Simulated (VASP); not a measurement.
Li3Nb2O6: single point with PBEsol

System: Li3Nb2O6, a slab with vacuum.

```xyz
22
Lattice="5.1952 0.0000 0.0000 -2.5976 4.4992 0.0000 0.0000 0.0000 25.1187" Properties=species:S:1:pos:R:3 pbc="T T T"
Li    0.0000    2.9994    7.5000
Li    0.0000    0.0000    8.1638
Li    0.0000    0.0000   12.2275
Li    2.5976    1.4997   12.8913
Li    2.5976    1.4997   16.9549
Li    0.0000    2.9994   17.6187
O     0.8972    1.7052    9.0912
O     0.6723    4.4235    9.0912
O    -1.5694    2.8696    9.0912
O     1.7004    2.7940   11.3001
O     1.9253    0.0756   11.3001
O     4.1670    1.6296   11.3001
O    -1.7004    3.2049   13.8186
O     0.6723    1.4241   13.8186
O     1.0282    4.3693   13.8186
O    -0.8972    4.2937   16.0276
O    -0.6723    1.5754   16.0276
O     1.5694    3.1293   16.0276
Nb    2.5976    1.4997    9.8809
Nb    0.0000    2.9994   10.5103
Nb    0.0000    2.9994   14.6084
Nb    0.0000    0.0000   15.2378
```

```json
{
  "Program": "VASP 6.6.1",
  "Task": "single point",
  "Functional": "PBEsol",
  "Potentials or basis": "VASP PAW PBE potentials, release 64 (Li_sv, O, Nb_sv)",
  "Cutoff": "520 eV",
  "k mesh": "1 × 6 × 1",
  "Occupations": "gaussian, width 0.05 eV",
  "Spin": "no spin polarisation"
}
```

The largest force is 1.269 eV/Å and the band gap on the k mesh is zero (bands 71 and 72 overlap by 0.26 eV).

Forces on the atoms (eV/Å):
```
Li  -0.013  0.017  0.705
Li   0.013 -0.011  0.738
Li  -0.024  0.019  0.074
Li   0.024 -0.019 -0.076
Li  -0.014  0.011 -0.739
Li   0.013 -0.017 -0.704
O   -0.300 -0.248 -0.592
O    0.469 -0.235 -1.155
O    0.288  0.343 -0.876
O   -0.007  0.123 -0.386
O   -0.182  0.010  0.132
O   -0.248  0.006 -0.131
O    0.009 -0.124  0.387
O    0.181 -0.007 -0.130
O    0.246 -0.008  0.132
O    0.297  0.253  0.591
O   -0.472  0.231  1.155
O   -0.283 -0.343  0.876
Nb  -0.282  0.001  0.812
Nb   0.276 -0.002  0.729
Nb  -0.275  0.003 -0.729
Nb   0.282 -0.001 -0.814
```

Levels at points of the mesh, in eV from the Fermi level:
| k point | band 70 | band 71 | band 72 | band 73 | band 74 | band 75 |
| --- | --- | --- | --- | --- | --- | --- |
| (0.00, 0.00, 0.00) | -4.24 | -0.17 | -0.15 | 0.44 | 0.61 | 0.67 |
| (0.00, 0.50, 0.00) | -4.11 | -0.01 | -0.01 | 0.18 | 0.35 | 0.65 |

Run time: 12 min on 1 thread of Intel(R) Xeon(R) Platinum 8259CL CPU @ 2.50GHz (Skylake/Cascade Lake), on a shared host, peak memory 0.7 GiB.

Caveat: the k points lie up to 1.21 Å⁻¹ apart; the PAW data sets were made with another functional, which shifts forces and pressure a little.
